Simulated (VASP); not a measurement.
# How U changes CrO2, part 3 of 3

What does DFT+U do to CrO2? The start is a cell from a database of measured crystal structures.

VASP 6.6.1, plane waves and PAW; the level of theory is named at each step.

Still holding for the runs below: The magnetic state follows from one typed start and may not be the lowest.

So far, largest spin moment in the PAW sphere (μB): step 2 (series over U, start order fm, U 0, PBEsol) 2.08; step 3 (series over U, start order AFM, U 0, PBEsol) 1.74; step 5 (series over U, start order AFM, U 1, PBEsol, DFT+U) 1.87; step 6 (series over U, start order fm, U 2, PBEsol, DFT+U) 2.25.

## 7. Series over U, start order AFM, U 2

This step: PBEsol, DFT+U (Cr d 2 eV), spin-polarised from an antiferromagnetic start; plane waves and PAW (Cr_pv, O) (VASP 6.6.1).

INCAR reads:

```
SYSTEM = CrO2
PREC = Accurate
ENCUT = 480
EDIFF = 1E-06
NELM = 150
ISMEAR = 0
SIGMA = 0.05
LREAL = .FALSE.
ALGO = Normal
GGA = PS
NBANDS = 33
ISPIN = 2
MAGMOM = 3 -3 0 0 0 0
LDAU = .TRUE.
LDAUTYPE = 2
LDAUL = 2 -1
LDAUU = 2 0
LDAUJ = 0 0
LDAUPRINT = 1
LASPH = .TRUE.
LMAXMIX = 4
LORBIT = 11
LWAVE = .FALSE.
LCHARG = .FALSE.
AMIX = 0.2
BMIX = 1E-04
AMIX_MAG = 0.8
BMIX_MAG = 1E-04
NEDOS = 1200
```

POSCAR reads:

```
CrO2
1.0
    4.4210000000      0.0000000000      0.0000000000
    0.0000000000      4.4210000000      0.0000000000
    0.0000000000      0.0000000000      2.9170000000
Cr O
2 4
Direct
    0.5000000000      0.5000000000      0.5000000000
    0.0000000000      0.0000000000      0.0000000000
    0.8010000000      0.1990000000      0.5000000000
    0.6990000000      0.6990000000      0.0000000000
    0.1990000000      0.8010000000      0.5000000000
    0.3010000000      0.3010000000      0.0000000000
```

KPOINTS reads:

```
Automatic mesh
0
Gamma
4 4 6
0 0 0
```

PAW data sets: Cr_pv and O (PBE family, release 64).

Launch:

```console
> mpirun -np 1 vasp_std
```

Output:

```text
[... set-up lines as in an earlier step ...]
 entering main loop
       N       E                     dE             d eps       ncg     rms          rms(c)
DAV:   1     0.573704689366E+03    0.57370E+03   -0.24895E+04  3168   0.154E+03
DAV:   2    -0.113592435316E+02   -0.58506E+03   -0.53710E+03  3463   0.473E+02
DAV:   3    -0.625455516301E+02   -0.51186E+02   -0.49940E+02  3353   0.151E+02
DAV:   4    -0.636564641527E+02   -0.11109E+01   -0.11017E+01  3728   0.220E+01
[...]
DAV:  16    -0.491625339760E+02   -0.16076E-04   -0.34919E-05  3426   0.370E-02    0.501E-02
DAV:  17    -0.491625342111E+02   -0.23514E-06   -0.20787E-05  3573   0.628E-02    0.224E-02
DAV:  18    -0.491625350835E+02   -0.87237E-06   -0.46857E-06  3350   0.217E-02
   1 F= -.49162535E+02 E0= -.49160938E+02  d E =-.319355E-02  mag=     0.0000
```

Elapsed: 88 s, on 1 MPI rank of AMD EPYC 7R43, shared host; peak memory 0.17 GiB.

OUTCAR, selected parts (step 7):

```text
  Total       -1.0191642     -1.0191642     -0.8684122      0.0000000      0.0000000      0.0000000
  in kB      -28.6402802    -28.6402802    -24.4038879      0.0000000      0.0000000      0.0000000
  external PRESSURE =     -27.2281494 kB  Pullay stress =       0.0000000 kB

 POSITION                                       TOTAL-FORCE (eV/Angst)
 -----------------------------------------------------------------------------------
      2.21050      2.21050      1.45850         0.000000      0.000000      0.000000
      0.00000      0.00000      0.00000         0.000000      0.000000      0.000000
      3.54122      0.87978      1.45850         0.010202     -0.010202      0.000000
      3.09028      3.09028      0.00000        -0.010202     -0.010202      0.000000
      0.87978      3.54122      1.45850        -0.010202      0.010202      0.000000
      1.33072      1.33072      0.00000         0.010202      0.010202     -0.000000
 -----------------------------------------------------------------------------------
    total drift:                                0.000000     -0.000000     -0.000000

  FREE ENERGIE OF THE ION-ELECTRON SYSTEM (eV)
  ---------------------------------------------------
  free  energy   TOTEN  =       -49.1625350835 eV

  energy  without entropy=      -49.1593415301  energy(sigma->0) =      -49.16093831

 magnetization (x)
# of ion       s       p       d       tot
------------------------------------------
    1        0.011   0.017   1.929   1.957
    2       -0.011  -0.017  -1.929  -1.957
    3        0.001   0.008   0.000   0.009
    4       -0.001  -0.008   0.000  -0.009
    5        0.001   0.008   0.000   0.009
    6       -0.001  -0.008   0.000  -0.009
--------------------------------------------------
tot          0.000   0.000   0.000   0.000

[... 2 parts as in an earlier step ...]

[... 1 further part left out ...]
[key lines of the parts left out:]
E-fermi :   5.2807
```

Energy at zero smearing: -49.16094 eV.

The run ends at a pressure of -2.72 GPa, with forces up to 0.014 eV/Å.

## 8. Series over U, start order fm, U 6

This step: PBEsol, DFT+U (Cr d 6 eV), spin-polarised from a ferromagnetic start; plane waves and PAW (Cr_pv, O) (VASP 6.6.1).

Edit INCAR of step 7 so:

```diff
@@ -12,3 +12,3 @@
 ISPIN = 2
-MAGMOM = 3 -3 0 0 0 0
+MAGMOM = 3 3 0 0 0 0
 LDAU = .TRUE.
@@ -16,3 +16,3 @@
 LDAUL = 2 -1
-LDAUU = 2 0
+LDAUU = 6 0
 LDAUJ = 0 0
```

POSCAR is that of step 7.

KPOINTS is that of step 7.

Launch:

```console
> mpirun -np 1 vasp_std
```

Output:

```text
[... set-up lines as in an earlier step ...]
 entering main loop
       N       E                     dE             d eps       ncg     rms          rms(c)
DAV:   1     0.584765659462E+03    0.58477E+03   -0.25331E+04  3168   0.154E+03
DAV:   2    -0.486130501343E+01   -0.58963E+03   -0.54892E+03  3524   0.474E+02
DAV:   3    -0.551897604829E+02   -0.50328E+02   -0.49084E+02  3340   0.150E+02
DAV:   4    -0.562669568122E+02   -0.10772E+01   -0.10716E+01  3850   0.215E+01
[...]
DAV:  24    -0.434328096181E+02   -0.28281E-05   -0.35474E-05  3991   0.416E-02    0.461E-03
DAV:  25    -0.434328107991E+02   -0.11810E-05   -0.41092E-06  3032   0.138E-02    0.458E-03
DAV:  26    -0.434328108931E+02   -0.94004E-07   -0.46065E-07  1924   0.633E-03
   1 F= -.43432811E+02 E0= -.43432340E+02  d E =-.941544E-03  mag=     4.0000
```

Run time: 2 min. Hardware: 1 MPI rank; peak memory 0.18 GiB.

Parts of OUTCAR (step 8):

```text
  Total        2.0999265      2.0999265      3.8149412      0.0000000      0.0000000      0.0000000
  in kB       59.0115771     59.0115771    107.2064630      0.0000000      0.0000000      0.0000000
  external PRESSURE =      75.0765390 kB  Pullay stress =       0.0000000 kB

 POSITION                                       TOTAL-FORCE (eV/Angst)
 -----------------------------------------------------------------------------------
      2.21050      2.21050      1.45850        -0.000000     -0.000000      0.000000
      0.00000      0.00000      0.00000        -0.000000     -0.000000      0.000000
      3.54122      0.87978      1.45850        -0.094911      0.094911      0.000000
      3.09028      3.09028      0.00000         0.094911      0.094911      0.000000
      0.87978      3.54122      1.45850         0.094911     -0.094911      0.000000
      1.33072      1.33072      0.00000        -0.094911     -0.094911     -0.000000
 -----------------------------------------------------------------------------------
    total drift:                                0.000000     -0.000000     -0.000000

  FREE ENERGIE OF THE ION-ELECTRON SYSTEM (eV)
  ---------------------------------------------------
  free  energy   TOTEN  =       -43.4328108931 eV

  energy  without entropy=      -43.4318693488  energy(sigma->0) =      -43.43234012

 magnetization (x)
# of ion       s       p       d       tot
------------------------------------------
    1        0.024   0.037   2.453   2.514
    2        0.024   0.037   2.453   2.514
    3       -0.008  -0.236   0.000  -0.244
    4       -0.008  -0.236   0.000  -0.244
    5       -0.008  -0.236   0.000  -0.244
    6       -0.008  -0.236   0.000  -0.244
--------------------------------------------------
tot          0.015  -0.871   4.907   4.051

[... 2 parts as in an earlier step ...]

[... 1 further part left out ...]
[key lines of the parts left out:]
E-fermi :   5.0952
```

Spin moment in the PAW sphere by atom:

| atom | spin moment in the PAW sphere (μB) |
| --- | --- |
| Cr1 | 2.51 |
| Cr2 | 2.51 |
| O3 | -0.24 |
| O4 | -0.24 |
| O5 | -0.24 |
| O6 | -0.24 |

Energy at zero smearing: -43.43234 eV.

The run ends at a pressure of 7.51 GPa, with forces up to 0.13 eV/Å.

## 9. Series over U, start order AFM, U 6

This step: PBEsol, DFT+U (Cr d 6 eV), spin-polarised from an antiferromagnetic start; plane waves and PAW (Cr_pv, O) (VASP 6.6.1).

Edit INCAR of step 8 so:

```diff
@@ -12,3 +12,3 @@
 ISPIN = 2
-MAGMOM = 3 3 0 0 0 0
+MAGMOM = 3 -3 0 0 0 0
 LDAU = .TRUE.
```

POSCAR is that of step 8.

KPOINTS is that of step 8.

Launch:

```console
> mpirun -np 1 vasp_std
```

Output:

```text
[... set-up lines as in an earlier step ...]
 entering main loop
       N       E                     dE             d eps       ncg     rms          rms(c)
DAV:   1     0.584017872983E+03    0.58402E+03   -0.24872E+04  3168   0.154E+03
DAV:   2    -0.283464786329E+01   -0.58685E+03   -0.53983E+03  3433   0.474E+02
DAV:   3    -0.546172785673E+02   -0.51783E+02   -0.50486E+02  3359   0.152E+02
DAV:   4    -0.557530647059E+02   -0.11358E+01   -0.11257E+01  3829   0.224E+01
[...]
DAV:  19    -0.431361887796E+02   -0.59132E-05   -0.66452E-05  3214   0.584E-02    0.309E-02
DAV:  20    -0.431361908682E+02   -0.20886E-05   -0.34587E-06  3661   0.315E-02    0.146E-02
DAV:  21    -0.431361913830E+02   -0.51475E-06   -0.11169E-06  1927   0.111E-02
   1 F= -.43136191E+02 E0= -.43136191E+02  d E =-.104505E-12  mag=    -0.0000
```

Run time: 97 s. Hardware: 1 MPI rank; peak memory 0.17 GiB.

From OUTCAR (step 9):

```text
  Total        0.9921403      0.9921403      3.1218561     -0.0000000      0.0000000      0.0000000
  in kB       27.8808636     27.8808636     87.7295719     -0.0000000      0.0000000      0.0000000
  external PRESSURE =      47.8304330 kB  Pullay stress =       0.0000000 kB

 POSITION                                       TOTAL-FORCE (eV/Angst)
 -----------------------------------------------------------------------------------
      2.21050      2.21050      1.45850         0.000000      0.000000      0.000000
      0.00000      0.00000      0.00000         0.000000      0.000000      0.000000
      3.54122      0.87978      1.45850        -0.156682      0.156682     -0.000000
      3.09028      3.09028      0.00000         0.156682      0.156682     -0.000000
      0.87978      3.54122      1.45850         0.156682     -0.156682      0.000000
      1.33072      1.33072      0.00000        -0.156682     -0.156682      0.000000
 -----------------------------------------------------------------------------------
    total drift:                                0.000000     -0.000000     -0.000000

  FREE ENERGIE OF THE ION-ELECTRON SYSTEM (eV)
  ---------------------------------------------------
  free  energy   TOTEN  =       -43.1361913830 eV

  energy  without entropy=      -43.1361913830  energy(sigma->0) =      -43.13619138

 magnetization (x)
# of ion       s       p       d       tot
------------------------------------------
    1        0.015   0.022   2.105   2.142
    2       -0.015  -0.022  -2.105  -2.142
    3        0.000  -0.011   0.000  -0.010
    4       -0.000   0.011   0.000   0.010
    5        0.000  -0.011   0.000  -0.010
    6       -0.000   0.011   0.000   0.010
--------------------------------------------------
tot          0.000   0.000   0.000   0.000

[... 2 parts as in an earlier step ...]

[... 1 further part left out ...]
[key lines of the parts left out:]
E-fermi :   5.3553
```

The gap is read on the k-mesh alone, so it is an upper bound where the band edges lie off the mesh.

A gap read on the k-mesh alone can miss the band edges.

Spin moment in the PAW sphere by atom:

| atom | spin moment in the PAW sphere (μB) |
| --- | --- |
| Cr1 | 2.14 |
| Cr2 | -2.14 |
| O3 | -0.01 |
| O4 | 0.01 |
| O5 | -0.01 |
| O6 | 0.01 |

Energy at zero smearing: -43.13619 eV.

## 10. Series over U, start order fm, U 6 (run 2)

This step: PBEsol, DFT+U (Cr d 6 eV), spin-polarised from a ferromagnetic start; plane waves and PAW (Cr_pv, O) (VASP 6.6.1).

Edit INCAR of step 9 so:

```diff
@@ -12,8 +12,8 @@
 ISPIN = 2
-MAGMOM = 3 -3 0 0 0 0
+MAGMOM = 3 3 0 0 0 0
 LDAU = .TRUE.
-LDAUTYPE = 2
+LDAUTYPE = 1
 LDAUL = 2 -1
 LDAUU = 6 0
-LDAUJ = 0 0
+LDAUJ = 0.9 0
 LDAUPRINT = 1
```

POSCAR is that of step 9.

KPOINTS is that of step 9.

Launch:

```console
> mpirun -np 1 vasp_std
```

Output:

```text
[... set-up lines as in an earlier step ...]
 entering main loop
       N       E                     dE             d eps       ncg     rms          rms(c)
DAV:   1     0.582459765894E+03    0.58246E+03   -0.25334E+04  3168   0.154E+03
DAV:   2    -0.680754395103E+01   -0.58927E+03   -0.54766E+03  3531   0.474E+02
DAV:   3    -0.569553438003E+02   -0.50148E+02   -0.48904E+02  3347   0.150E+02
DAV:   4    -0.580217951812E+02   -0.10665E+01   -0.10609E+01  3833   0.215E+01
[...]
DAV:  28    -0.451507537456E+02   -0.17587E-04   -0.53520E-05  3866   0.397E-02    0.398E-02
DAV:  29    -0.451507550709E+02   -0.13253E-05   -0.64454E-06  3563   0.156E-02    0.200E-02
DAV:  30    -0.451507559603E+02   -0.88941E-06   -0.30225E-06  2322   0.143E-02
   1 F= -.45150756E+02 E0= -.45150175E+02  d E =-.116171E-02  mag=     4.0000
```

Elapsed: 2.3 min, on 1 MPI rank; peak memory 0.17 GiB.

OUTCAR, selected parts (step 10):

```text
  Total        1.3393159      1.3393159      3.3456931      0.0000000      0.0000000      0.0000000
  in kB       37.6370994     37.6370994     94.0197775      0.0000000      0.0000000      0.0000000
  external PRESSURE =      56.4313254 kB  Pullay stress =       0.0000000 kB

 POSITION                                       TOTAL-FORCE (eV/Angst)
 -----------------------------------------------------------------------------------
      2.21050      2.21050      1.45850        -0.000000      0.000000      0.000000
      0.00000      0.00000      0.00000        -0.000000      0.000000      0.000000
      3.54122      0.87978      1.45850        -0.087221      0.087221     -0.000000
      3.09028      3.09028      0.00000         0.087221      0.087221     -0.000000
      0.87978      3.54122      1.45850         0.087221     -0.087221      0.000000
      1.33072      1.33072      0.00000        -0.087221     -0.087221      0.000000
 -----------------------------------------------------------------------------------
    total drift:                                0.000000     -0.000000     -0.000000

  FREE ENERGIE OF THE ION-ELECTRON SYSTEM (eV)
  ---------------------------------------------------
  free  energy   TOTEN  =       -45.1507559603 eV

  energy  without entropy=      -45.1495942510  energy(sigma->0) =      -45.15017511

 magnetization (x)
# of ion       s       p       d       tot
------------------------------------------
    1        0.022   0.036   2.337   2.395
    2        0.022   0.036   2.337   2.395
    3       -0.006  -0.189   0.000  -0.194
    4       -0.006  -0.189   0.000  -0.194
    5       -0.006  -0.189   0.000  -0.194
    6       -0.006  -0.189   0.000  -0.194
--------------------------------------------------
tot          0.022  -0.683   4.674   4.013

[... 2 parts as in an earlier step ...]

[... 1 further part left out ...]
[key lines of the parts left out:]
E-fermi :   5.0740
```

Spin moment in the PAW sphere by atom:

| atom | spin moment in the PAW sphere (μB) |
| --- | --- |
| Cr1 | 2.40 |
| Cr2 | 2.40 |
| O3 | -0.19 |
| O4 | -0.19 |
| O5 | -0.19 |
| O6 | -0.19 |

Energy at zero smearing: -45.15018 eV.

The run ends at a pressure of 5.64 GPa, with forces up to 0.12 eV/Å.

## 11. Series over U, start order AFM, U 6 (run 2)

This step: PBEsol, DFT+U (Cr d 6 eV), spin-polarised from an antiferromagnetic start; plane waves and PAW (Cr_pv, O) (VASP 6.6.1).

Edit INCAR of step 10 so:

```diff
@@ -12,3 +12,3 @@
 ISPIN = 2
-MAGMOM = 3 3 0 0 0 0
+MAGMOM = 3 -3 0 0 0 0
 LDAU = .TRUE.
```

POSCAR is that of step 10.

KPOINTS is that of step 10.

Launch:

```console
> mpirun -np 1 vasp_std
```

Output:

```text
[... set-up lines as in an earlier step ...]
 entering main loop
       N       E                     dE             d eps       ncg     rms          rms(c)
DAV:   1     0.581725361680E+03    0.58173E+03   -0.24877E+04  3168   0.154E+03
DAV:   2    -0.480342465709E+01   -0.58653E+03   -0.53925E+03  3456   0.474E+02
DAV:   3    -0.563950615352E+02   -0.51592E+02   -0.50314E+02  3375   0.152E+02
DAV:   4    -0.575236988911E+02   -0.11286E+01   -0.11189E+01  3783   0.222E+01
[...]
DAV:  18    -0.449142905250E+02   -0.48613E-04   -0.13116E-04  3545   0.882E-02    0.161E-02
DAV:  19    -0.449142939425E+02   -0.34175E-05   -0.14917E-05  2963   0.234E-02    0.166E-02
DAV:  20    -0.449142947138E+02   -0.77122E-06   -0.26221E-06  3196   0.217E-02
   1 F= -.44914295E+02 E0= -.44914295E+02  d E =-.173593E-12  mag=    -0.0000
```

The job ended after 94 s (1 MPI rank; peak memory 0.18 GiB).

OUTCAR, selected parts (step 11):

```text
  Total        0.1223806      0.1223806      3.0182861     -0.0000000      0.0000000      0.0000000
  in kB        3.4391074      3.4391074     84.8190741     -0.0000000      0.0000000      0.0000000
  external PRESSURE =      30.5657630 kB  Pullay stress =       0.0000000 kB

 POSITION                                       TOTAL-FORCE (eV/Angst)
 -----------------------------------------------------------------------------------
      2.21050      2.21050      1.45850        -0.000000      0.000000      0.000000
      0.00000      0.00000      0.00000        -0.000000      0.000000      0.000000
      3.54122      0.87978      1.45850        -0.225566      0.225566     -0.000000
      3.09028      3.09028      0.00000         0.225566      0.225566     -0.000000
      0.87978      3.54122      1.45850         0.225566     -0.225566      0.000000
      1.33072      1.33072      0.00000        -0.225566     -0.225566      0.000000
 -----------------------------------------------------------------------------------
    total drift:                                0.000000     -0.000000     -0.000000

  FREE ENERGIE OF THE ION-ELECTRON SYSTEM (eV)
  ---------------------------------------------------
  free  energy   TOTEN  =       -44.9142947138 eV

  energy  without entropy=      -44.9142947138  energy(sigma->0) =      -44.91429471

 magnetization (x)
# of ion       s       p       d       tot
------------------------------------------
    1        0.010   0.018   1.940   1.969
    2       -0.010  -0.018  -1.940  -1.969
    3       -0.000  -0.022   0.000  -0.022
    4        0.000   0.022   0.000   0.022
    5       -0.000  -0.022   0.000  -0.022
    6        0.000   0.022   0.000   0.022
--------------------------------------------------
tot          0.000   0.000  -0.000  -0.000

[... 2 parts as in an earlier step ...]

[... 1 further part left out ...]
[key lines of the parts left out:]
E-fermi :   5.2932
```

Spin moment in the PAW sphere by atom:

| atom | spin moment in the PAW sphere (μB) |
| --- | --- |
| Cr1 | 1.97 |
| Cr2 | -1.97 |
| O3 | -0.02 |
| O4 | 0.02 |
| O5 | -0.02 |
| O6 | 0.02 |

Energy at zero smearing: -44.91429 eV.

The run ends at a pressure of 3.06 GPa, with forces up to 0.32 eV/Å.

## 12. Summary

This step: DFT+U series, PBEsol; plane waves and PAW (VASP 6.6.1).

This step runs nothing: it gathers the runs above.

Energies at different U are not comparable. U series, by row:

| U (eV) | J (eV) | LDAUTYPE | start | energy (eV/atom) | mean moment (μB) | gap on the mesh (eV) | pressure (GPa) |
| --- | --- | --- | --- | --- | --- | --- | --- |
| 0 | 0 | - | fm | -8.834 | 2.08 | 0 | -6.501 |
| 0 | 0 | - | afm | -8.781 | 1.74 | 0 | -7.749 |
| 1 | 0 | 2 | fm | -8.543 | 2.168 | 0 | -4.493 |
| 1 | 0 | 2 | afm | -8.479 | 1.87 | 0 | -5.274 |
| 2 | 0 | 2 | fm | -8.263 | 2.249 | 0 | -2.28 |
| 2 | 0 | 2 | afm | -8.193 | 1.957 | 0 | -2.723 |
| 6 | 0 | 2 | fm | -7.239 | 2.514 | 0 | 7.508 |
| 6 | 0 | 2 | afm | -7.189 | 2.142 | 0.5551 | 4.783 |
| 6 | 0.9 | 1 | fm | -7.525 | 2.395 | 0 | 5.643 |
| 6 | 0.9 | 1 | afm | -7.486 | 1.969 | 0.6013 | 3.057 |

## 13. What came out

| Property | Result |
| --- | --- |
| U = 0 eV, J = 0 eV, fm start | mean size of the moments 2.08 μB |
| U = 0 eV, J = 0 eV, afm start | mean size of the moments 1.74 μB |
| U = 1 eV, J = 0 eV, fm start | mean size of the moments 2.17 μB |
| U = 1 eV, J = 0 eV, afm start | mean size of the moments 1.87 μB |
| U = 2 eV, J = 0 eV, fm start | mean size of the moments 2.25 μB |
| U = 2 eV, J = 0 eV, afm start | mean size of the moments 1.96 μB |
| U = 6 eV, J = 0 eV, fm start | mean size of the moments 2.51 μB |
| U = 6 eV, J = 0 eV, afm start | mean size of the moments 2.14 μB |
| U = 6 eV, J = 0.9 eV, fm start | mean size of the moments 2.40 μB |
| U = 6 eV, J = 0.9 eV, afm start | mean size of the moments 1.97 μB |

What this shows: For the ferromagnetic start without J, from U = 0 to 6 eV the mean moment goes from 2.08 to 2.51 μB, the cell stays metallic, and the pressure goes from -6.5 to 7.5 GPa. A jump between neighbouring rows can also mean that the runs ended in different spin or orbital states. U acts inside the PAW spheres, so the same number means something else in a code with other projectors.

[Lines on the potential files, build, host, timing and source positions are cut from VASP's logs without a mark.]

[Logs are printed without paths, hosts, clocks, repeated set-up lines and the standing remarks that a program may print on its own settings, such as how far it seeks lower states.]

[Hosts, paths, dates, database ids (printed as entryN), source tags and the programs' standing remarks are cut or masked in the printed files.]

[Runs that stopped without an error message from VASP are left out.]

[In band tables of VASP the shares of atoms and orbitals are scaled to a sum of 1 inside the atoms' spheres.]
